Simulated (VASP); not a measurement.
# Sr2TaGaO6: the band gap up a ladder of functionals

Wanted: bands and gap of Sr2TaGaO6 from one functional after another. The levels: LDA, r2SCAN, TB-mBJ, LAK, TPSS, HSE06, LDA + SOC and TB-mBJ + SOC. The start is a cell from a database of measured crystal structures.

Method: LDA; plane waves and PAW (Sr_sv, Ta_pv, Ga_d, O), in the first sound run; inputs show where later runs differ, in VASP 6.6.1.

## Step 1: Set-up

The structure is tetragonal, space group I4/m (No. 87). The conventional cell has a = 5.575 Å, b = 5.575 Å, c = 7.895 Å, α = 90.00°, β = 90.00°, γ = 90.00°. Nearest to Sr lie 12 O at 2.70 to 2.89 Å. Nearest to Ta lie 6 O at 1.97 to 1.98 Å. Nearest to Ga lie 6 O at 1.97 to 1.98 Å. O has 1 Ga at 1.97 Å and 1 Ta at 1.97 Å and 4 Sr at 2.79 Å nearest. Nearest to O lie 1 Ga at 1.98 Å and 1 Ta at 1.98 Å and 4 Sr at 2.70 to 2.89 Å. Farther neighbours and most contacts between anions are not listed.

Structure file:

```xyz
10
Lattice="-2.7877 2.7877 3.9474 2.7877 -2.7877 3.9474 2.7877 2.7877 -3.9474" Properties=species:S:1:pos:R:3 pbc="T T T"
Sr    0.0000    2.7877    1.9737
Sr    2.7877    0.0000    1.9737
Ta    0.0000    0.0000    3.9474
Ga    0.0000    0.0000    0.0000
O     0.0000    0.0000    1.9729
O     0.0000    0.0000    5.9220
O     1.4892    1.2974    0.0000
O     1.4903   -1.2985    3.9475
O     1.2985    1.4903    3.9474
O     1.2974    4.0862    0.0000
```

## Step 2: Bands with LDA, k 4×4×4

The mesh alone shows little of the dispersion and can miss band extrema, so KPOINTS_OPT adds a path through the symmetry points after the self-consistent cycle. LDA, the lowest rung, knows the local density alone.

The input, INCAR:

```
SYSTEM = Sr2TaGaO6
PREC = Accurate
ENCUT = 520
EDIFF = 1E-06
NELM = 100
ISMEAR = 0
SIGMA = 0.02
LREAL = .FALSE.
ALGO = Normal
GGA = CA
NBANDS = 64
LASPH = .TRUE.
LORBIT = 11
LWAVE = .FALSE.
LCHARG = .FALSE.
KPAR = 8
```

The input, POSCAR:

```
Sr2TaGaO6
1.0
   -2.7876950000      2.7876950000      3.9474500000
    2.7876950000     -2.7876950000      3.9474500000
    2.7876950000      2.7876950000     -3.9474500000
Sr Ta Ga O
2 1 1 6
Direct
    0.7500000000      0.2500000000      0.5000000000
    0.2500000000      0.7500000000      0.5000000000
    0.5000000000      0.5000000000      0.0000000000
    0.0000000000      0.0000000000      0.0000000000
    0.2499000000      0.2499000000      0.0000000000
    0.7501000000      0.7501000000      0.0000000000
    0.2327000000      0.2671000000      0.4998000000
    0.2671000000      0.7673000000      0.0344000000
    0.7673000000      0.7329000000      0.5002000000
    0.7329000000      0.2327000000      0.9656000000
```

The input, KPOINTS:

```
Automatic mesh
0
Gamma
4 4 4
0 0 0
```

The input, KPOINTS_OPT:

```
Line mode
12
Line-mode
Reciprocal
  0.00000000   0.00000000   0.00000000 GAMMA
  0.00000000   0.00000000   0.50000000 X

  0.00000000   0.00000000   0.50000000 X
 -0.24936026   0.24936026   0.50000000 Y

 -0.24936026   0.24936026   0.50000000 Y
 -0.37468013   0.37468013   0.37468013 S

 -0.37468013   0.37468013   0.37468013 S
  0.00000000   0.00000000   0.00000000 GAMMA

  0.00000000   0.00000000   0.00000000 GAMMA
  0.50000000   0.50000000  -0.50000000 Z

  0.50000000   0.50000000  -0.50000000 Z
  0.37468013   0.62531987  -0.37468013 S1

  0.37468013   0.62531987  -0.37468013 S1
  0.00000000   0.50000000   0.00000000 N

  0.00000000   0.50000000   0.00000000 N
  0.25000000   0.25000000   0.25000000 P

  0.25000000   0.25000000   0.25000000 P
  0.50000000   0.50000000  -0.24936026 Y1

  0.50000000   0.50000000  -0.24936026 Y1
  0.50000000   0.50000000  -0.50000000 Z

  0.00000000   0.00000000   0.50000000 X
  0.25000000   0.25000000   0.25000000 P
```

Potentials, in the order of the species: Sr_sv, Ta_pv, Ga_d and O (PBE family, release 64).

Run with:

```bash
> mpirun -np 8 vasp_std
```

Log:

```text
[banner, memory and clock lines left out]
running    8 mpi-ranks, on    1 nodes
 distrk:  each k-point on    1 cores,    8 groups
 distr:  one band on    1 cores,    1 groups

 POSCAR found type information on POSCAR SrTaGaO
 POSCAR found :  4 types and      10 ions
|                                                                             |
|           W    W    AA    RRRRR   N    N  II  N    N   GGGG   !!!           |
|           W    W   A  A   R    R  NN   N  II  NN   N  G    G  !!!           |
|           W    W  A    A  R    R  N N  N  II  N N  N  G       !!!           |
|           W WW W  AAAAAA  RRRRR   N  N N  II  N  N N  G  GGG   !            |
|           WW  WW  A    A  R   R   N   NN  II  N   NN  G    G                |
|           W    W  A    A  R    R  N    N  II  N    N   GGGG   !!!           |
|                                                                             |
|     For optimal performance we recommend to set                             |
|       NCORE = 2 up to number-of-cores-per-socket                            |
|     NCORE specifies how many cores store one orbital (NPAR=cpu/NCORE).      |
|     This setting can greatly improve the performance of VASP for DFT.       |
|     The default, NCORE=1 might be grossly inefficient on modern             |
|     multi-core architectures or massively parallel machines. Do your        |
|     Unfortunately you need to use the default for GW and RPA                |
|     calculations (for HF NCORE is supported but not extensively tested      |
|     yet).                                                                   |
|                                                                             |

|                                                                             |
|               ----> ADVICE to this user running VASP <----                  |
|                                                                             |
|     You enforced a specific xc type in the INCAR file but a different       |
|     [... a line on the potential file left out ...]
|     I HOPE YOU KNOW WHAT YOU ARE DOING!                                     |
|                                                                             |

 LDA part: xc-table for (Slater(with rela. corr.)+CA(PZ))
 , standard interpolation
 POSCAR, INCAR and KPOINTS ok, starting setup
 FFT: planning ... GRIDC
 FFT: planning ... GRID_SOFT
 FFT: planning ... GRID
 WAVECAR not read
 entering main loop
       N       E                     dE             d eps       ncg     rms          rms(c)
DAV:   1     0.783966087915E+03    0.78397E+03   -0.38260E+04  2120   0.158E+03
DAV:   2     0.132928755060E+02   -0.77067E+03   -0.69427E+03  1992   0.470E+02
DAV:   3    -0.893624035859E+02   -0.10266E+03   -0.10023E+03  2184   0.140E+02
DAV:   4    -0.950979579092E+02   -0.57356E+01   -0.56843E+01  2496   0.308E+01
DAV:   5    -0.952896197573E+02   -0.19166E+00   -0.19137E+00  2536   0.467E+00    0.423E+01
DAV:   6    -0.843388476985E+02    0.10951E+02   -0.27323E+01  2440   0.358E+01    0.232E+01
DAV:   7    -0.840195376920E+02    0.31931E+00   -0.23030E+00  2048   0.708E+00    0.153E+01
DAV:   8    -0.838708389077E+02    0.14870E+00   -0.65283E-01  2488   0.437E+00    0.391E+00
DAV:   9    -0.838428421299E+02    0.27997E-01   -0.79394E-02  2216   0.136E+00    0.426E-01
DAV:  10    -0.838418184292E+02    0.10237E-02   -0.82867E-03  2464   0.396E-01    0.184E-01
DAV:  11    -0.838418329175E+02   -0.14488E-04   -0.66943E-04  2520   0.163E-01    0.102E-01
DAV:  12    -0.838418266443E+02    0.62732E-05   -0.81637E-05  2488   0.464E-02    0.235E-02
DAV:  13    -0.838418236285E+02    0.30158E-05   -0.22452E-05  2368   0.243E-02    0.591E-03
DAV:  14    -0.838418234492E+02    0.17925E-06   -0.26702E-06  2064   0.868E-03
   1 F= -.83841823E+02 E0= -.83841823E+02  d E =-.329048E-43
 Start KPOINTS_OPT (optional k-point list driver)
k-point batch [1-14\132]
       N       E                     dE             ncg
DAV:   1     0.253910410413E+04   -0.14681E+05     2104
DAV:   2    -0.798775586538E+04   -0.10527E+05     1952
DAV:   3    -0.948652881602E+04   -0.14988E+04     2232
DAV:   4    -0.956347130123E+04   -0.76942E+02     2440
DAV:   5    -0.956594157182E+04   -0.24703E+01     2576
DAV:   6    -0.956599881714E+04   -0.57245E-01     2384
DAV:   7    -0.956599986170E+04   -0.10446E-02     2592
DAV:   8    -0.956599989182E+04   -0.30119E-04     2144
DAV:   9    -0.956599989212E+04   -0.29958E-06     1568
[...]
k-point batch [127-132\132]
       N       E                     dE             ncg
DAV:   1     0.180412915582E+05   -0.11622E+05      920
DAV:   2     0.136508590314E+05   -0.43904E+04      824
DAV:   3     0.130392017266E+05   -0.61166E+03      992
DAV:   4     0.130051864738E+05   -0.34015E+02     1072
DAV:   5     0.130040786257E+05   -0.11078E+01     1104
DAV:   6     0.130040602947E+05   -0.18331E-01     1048
DAV:   7     0.130040598143E+05   -0.48047E-03     1128
DAV:   8     0.130040598063E+05   -0.80013E-05     1000
DAV:   9     0.130040598061E+05   -0.21978E-06      664
```

The job ended after 89 s (8 MPI ranks of Intel Xeon 6975P-C (Granite Rapids), shared host; peak memory 3 GiB).

The logs omit lines about the potential files and the build; timing stands in the text.

From OUTCAR (step 2):

```text
ion  position               nearest neighbor table
   1  0.750  0.250  0.500-   7 2.70   8 2.70   9 2.70  10 2.70   6 2.79   5 2.79   6 2.79   5 2.79
                            10 2.89   9 2.89   7 2.89   8 2.89   3 3.42   3 3.42   4 3.42   4 3.42
   2  0.250  0.750  0.500-   7 2.70   8 2.70   9 2.70  10 2.70   6 2.79   5 2.79   6 2.79   5 2.79
                             7 2.89   8 2.89   9 2.89  10 2.89   4 3.42   4 3.42   3 3.42   3 3.42
   3  0.500  0.500  0.000-   5 1.97   6 1.97   9 1.98   8 1.98  10 1.98   7 1.98   2 3.42   1 3.42
                             2 3.42   1 3.42   2 3.42   1 3.42   2 3.42   1 3.42
   4  0.000  0.000  0.000-   5 1.97   6 1.97   7 1.98   8 1.98   9 1.98  10 1.98   1 3.42   2 3.42
                             1 3.42   2 3.42   1 3.42   2 3.42   1 3.42   2 3.42
   5  0.250  0.250  0.000-   4 1.97   3 1.97   1 2.79   2 2.79   1 2.79   2 2.79
   6  0.750  0.750  0.000-   4 1.97   3 1.97   1 2.79   2 2.79   1 2.79   2 2.79
   7  0.233  0.267  0.500-   4 1.98   3 1.98   2 2.70   1 2.70   1 2.89   2 2.89
   8  0.267  0.767  0.034-   4 1.98   3 1.98   1 2.70   2 2.70   2 2.89   1 2.89
   9  0.767  0.733  0.500-   4 1.98   3 1.98   1 2.70   2 2.70   1 2.89   2 2.89
  10  0.733  0.233  0.966-   4 1.98   3 1.98   1 2.70   2 2.70   2 2.89   1 2.89

  LATTYP: Found a body centered tetragonal cell.
 ALAT       =     5.5753900000
 C/A-ratio  =     1.4160265022

 Subroutine GETGRP returns: Found  8 space group operations
 (whereof  8 operations were pure point group operations)

The static configuration has the point symmetry C_4h.

 Found     14 irreducible k-points:

   k-points           NKPTS =     14   k-points in BZ     NKDIM =     14   number of bands    NBANDS=     64

   dimension x,y,z NGX =    42 NGY =   42 NGZ =   42
   dimension x,y,z NGXF=    84 NGYF=   84 NGZF=   84

   ENCUT  =  520.0 eV  38.22 Ry    6.18 a.u.  10.37 10.37 10.37*2*pi/ulx,y,z

   NELECT =      80.0000    total number of electrons

 k-points in reciprocal lattice and weights: Automatic mesh
   0.00000000  0.00000000  0.00000000       0.016
   0.25000000  0.00000000  0.00000000       0.125
   0.50000000  0.00000000  0.00000000       0.062
   0.25000000  0.25000000  0.00000000       0.125
   0.50000000  0.25000000  0.00000000       0.125
  -0.25000000  0.50000000  0.00000000       0.125
  -0.25000000  0.25000000  0.00000000       0.062
   0.50000000  0.50000000  0.00000000       0.031
   0.25000000  0.25000000  0.25000000       0.031
[...]
-0.25000000 -0.25000000  0.25000000       0.031
   0.50000000  0.50000000  0.50000000       0.016

 average (electrostatic) potential at core
       1 -35.2197       2 -35.2197       3 -38.7533       4 -64.5867       5 -70.2285
       6 -70.2285       7 -70.2096       8 -70.2096       9 -70.2096      10 -70.2096

 E-fermi :   3.0716

 k-point     1 :       0.0000    0.0000    0.0000
  band No.  band energies     occupation
    ...
     36       2.2999      2.00000
     37       2.2999      2.00000
     38       2.7956      2.00000
     39       2.8796      2.00000
     40       2.8796      2.00000
     41       6.8142      0.00000
     42       6.8142      0.00000
     43       6.8436      0.00000
     44       7.9758      0.00000
     45       8.0949      0.00000
    ...

 k-point     2 :       0.2500    0.0000    0.0000
  band No.  band energies     occupation
    ...
     36       2.3319      2.00000
     37       2.3562      2.00000
     38       2.4810      2.00000
     39       2.5129      2.00000
     40       2.6819      2.00000
     41       7.0402      0.00000
     42       7.0913      0.00000
     43       7.1268      0.00000
     44       8.8469      0.00000
     45       8.9136      0.00000
    ...

 k-point     3 :       0.5000    0.0000    0.0000
  band No.  band energies     occupation
    ...
     36       2.0839      2.00000
     37       2.2343      2.00000
     38       2.3224      2.00000
     39       2.4342      2.00000
     40       2.4593      2.00000
     41       7.2121      0.00000
     42       7.2711      0.00000
     43       7.3383      0.00000
     44       9.9840      0.00000
     45      10.0747      0.00000
    ...

  Total       -3.8450476     -3.8450476     -3.6409725      0.0000000      0.0000000      0.0000000
  in kB      -50.2047902    -50.2047902    -47.5401824      0.0000003      0.0000000      0.0000000
  external PRESSURE =     -49.3165876 kB  Pullay stress =       0.0000000 kB

  energy-cutoff  :      520.00
  volume of cell :      122.71
      direct lattice vectors                 reciprocal lattice vectors
    -2.787695000  2.787695000  3.947450000     0.000000000  0.179359650  0.126664049
     2.787695000 -2.787695000  3.947450000     0.179359650  0.000000000  0.126664049
     2.787695000  2.787695000 -3.947450000     0.179359650  0.179359650  0.000000000

 POSITION                                       TOTAL-FORCE (eV/Angst)
 -----------------------------------------------------------------------------------
     -0.00000      2.78770      1.97372        -0.000000      0.000000     -0.000000
      2.78770     -0.00000      1.97372        -0.000000      0.000000     -0.000000
      0.00000      0.00000      3.94745        -0.000000      0.000000     -0.000000
      0.00000      0.00000      0.00000        -0.000000      0.000000     -0.000000
      0.00000      0.00000      1.97294        -0.000000     -0.000000     -0.054683
      0.00000      0.00000      5.92196        -0.000000      0.000000      0.054683
      1.48919      1.29739      0.00000         0.025133     -0.075867     -0.000000
      1.49030     -1.29851      3.94745         0.075867      0.025133      0.000000
      1.29851      1.49030      3.94745        -0.025133      0.075867     -0.000000
      1.29739      4.08620      0.00000        -0.075867     -0.025133     -0.000000
 -----------------------------------------------------------------------------------
    total drift:                                0.000000      0.000000     -0.000000

  FREE ENERGIE OF THE ION-ELECTRON SYSTEM (eV)
  ---------------------------------------------------
  free  energy   TOTEN  =       -83.8418234492 eV

  energy  without entropy=      -83.8418234492  energy(sigma->0) =      -83.84182345

 total charge
# of ion       s       p       d       tot
------------------------------------------
    1        1.995   5.729   0.204   7.929
    2        1.995   5.729   0.204   7.929
    3        0.357   6.385   2.183   8.926
    4        0.649   0.747  10.291  11.686
    5        1.545   3.485   0.000   5.030
    6        1.545   3.485   0.000   5.030
    7        1.545   3.486   0.000   5.031
    8        1.545   3.486   0.000   5.031
    9        1.545   3.486   0.000   5.031
   10        1.545   3.486   0.000   5.031
--------------------------------------------------
tot         14.266  39.505  12.882  66.653

[... 3 further parts left out ...]
```

Spin-orbit coupling is off here; with elements this heavy it splits and shifts levels by tenths of an eV or more. The PAW data sets were made with PBE, though LDA sets exist; this is a small mismatch. At this level the cell is under a tension of 4.9 GPa, so at these settings it is away from equilibrium.

Numbers from this step:

* SCF cycles: 14
* electrons: 80
* bands: 64
* irreducible k-points: 14
* symmetry operations: 8
* free energy (TOTEN): -83.8418 eV
* Fermi energy: 3.072 eV
* pressure: -4.932 GPa
* metallic: no
* least gap on mesh and path: 3.935 eV
* least direct gap on mesh and path: 3.935 eV
* valence top at k: 0, 0, 0
* conduction bottom at k: 0, 0, 0
* least direct gap at k: 0, 0, 0

Electronic bands along the path, in eV, zero at the valence-band top; v1 is the highest filled band, c1 the lowest empty one:

```
          point     v4     v3     v2     v1    c1    c2    c3    c4
              Γ  -0.58  -0.08   0.00   0.00  3.93  3.93  3.96  5.10
0.45 of the way  -0.85  -0.49  -0.48  -0.03  4.00  4.46  4.47  5.91
              X  -1.44  -0.97  -0.97  -0.07  4.12  4.78  5.16  5.51
0.45 of the way  -1.11  -1.10  -1.00  -0.17  4.22  4.81  5.16  5.57
              Y  -1.43  -1.18  -0.54  -0.53  4.55  4.58  5.16  5.85
0.45 of the way  -1.38  -0.96  -0.77  -0.37  4.40  4.76  5.13  5.79
              S  -1.12  -1.06  -0.76  -0.30  4.29  4.95  5.00  5.76
0.45 of the way  -0.70  -0.51  -0.42  -0.30  4.34  4.34  4.47  6.42
              Γ  -0.58  -0.08   0.00   0.00  3.93  3.93  3.96  5.10
0.55 of the way  -0.94  -0.62  -0.62  -0.07  4.05  4.64  4.64  5.92
              Z  -1.52  -0.93  -0.93  -0.10  4.13  5.15  5.17  5.17
0.45 of the way  -1.39  -1.07  -0.90  -0.14  4.18  5.12  5.13  5.29
             S1  -1.12  -1.06  -0.76  -0.30  4.29  4.95  5.00  5.76
0.45 of the way  -0.92  -0.76  -0.60  -0.47  4.36  4.65  4.72  6.49
              N  -0.65  -0.56  -0.45  -0.42  4.33  4.39  4.46  7.10
0.45 of the way  -0.88  -0.66  -0.61  -0.55  4.47  4.48  4.73  6.56
              P  -1.46  -1.18  -0.55  -0.55  4.58  4.58  5.00  5.98
0.45 of the way  -1.11  -1.03  -0.79  -0.29  4.29  4.88  4.94  5.86
             Y1  -1.43  -1.18  -0.54  -0.53  4.55  4.58  5.16  5.85
0.45 of the way  -1.13  -1.03  -1.03  -0.22  4.28  4.94  5.16  5.51
              Z  -1.52  -0.93  -0.93  -0.10  4.13  5.15  5.17  5.17
      jump to X  -1.44  -0.97  -0.97  -0.07  4.12  4.78  5.16  5.51
0.45 of the way  -1.14  -1.10  -1.03  -0.17  4.23  4.89  5.00  5.65
              P  -1.46  -1.18  -0.55  -0.55  4.58  4.58  5.00  5.98
```

Of the projections kept (Sr, Ta, Ga, O), the largest for each band there; the rest of the weight can lie on other orbitals:

```csv
point,v4,v3,v2,v1,c1,c2,c3,c4
Γ,O 0.95,O 0.98,O 1.00,O 1.00,Ta 0.73,Ta 0.73,Ta 0.73,O 0.45
X,O 0.91,O 0.93,O 0.94,O 0.98,Ta 0.85,Ta 0.51,Ta 0.69,Ta 0.49
Y,O 0.92,O 0.85,O 0.96,O 0.96,Ta 0.74,Ta 0.76,Ta 0.69,Ga 0.41
S,O 0.92,O 0.95,O 0.92,O 0.97,Ta 0.80,Ta 0.71,Ta 0.69,Ga 0.42
Γ,O 0.95,O 0.98,O 1.00,O 1.00,Ta 0.73,Ta 0.73,Ta 0.73,O 0.45
Z,O 0.91,O 0.94,O 0.94,O 0.97,Ta 0.84,Ga 0.44,Ta 0.69,Ta 0.69
```

Force by atom:

| atom | x (eV/Å) | y (eV/Å) | z (eV/Å) | size |
| --- | --- | --- | --- | --- |
| Sr1 | 0.0000 | 0.0000 | 0.0000 | 0.0000 |
| Sr2 | 0.0000 | 0.0000 | 0.0000 | 0.0000 |
| Ta3 | 0.0000 | 0.0000 | 0.0000 | 0.0000 |
| Ga4 | 0.0000 | 0.0000 | 0.0000 | 0.0000 |
| O5 | 0.0000 | 0.0000 | -0.0547 | 0.0547 |
| O6 | 0.0000 | 0.0000 | 0.0547 | 0.0547 |
| O7 | 0.0251 | -0.0759 | 0.0000 | 0.0799 |
| O8 | 0.0759 | 0.0251 | 0.0000 | 0.0799 |
| O9 | -0.0251 | 0.0759 | 0.0000 | 0.0799 |
| O10 | -0.0759 | -0.0251 | 0.0000 | 0.0799 |

The gap is 3.93 eV, direct at Γ.

(Part 1 of 5 ends here.)

[Lines on the potential files, build, host, timing and source positions are cut from VASP's logs without a mark.]

[Logs are printed without paths, hosts, clocks, repeated set-up lines and the standing remarks that a program may print on its own settings, such as how far it seeks lower states.]

[Hosts, paths, dates, database ids (printed as entryN), source tags and the programs' standing remarks are cut or masked in the printed files.]

[A measured line is paired with the nearest computed mode of its activity, which favours agreement.]

[In band tables of VASP the shares of atoms and orbitals are scaled to a sum of 1 inside the atoms' spheres.]
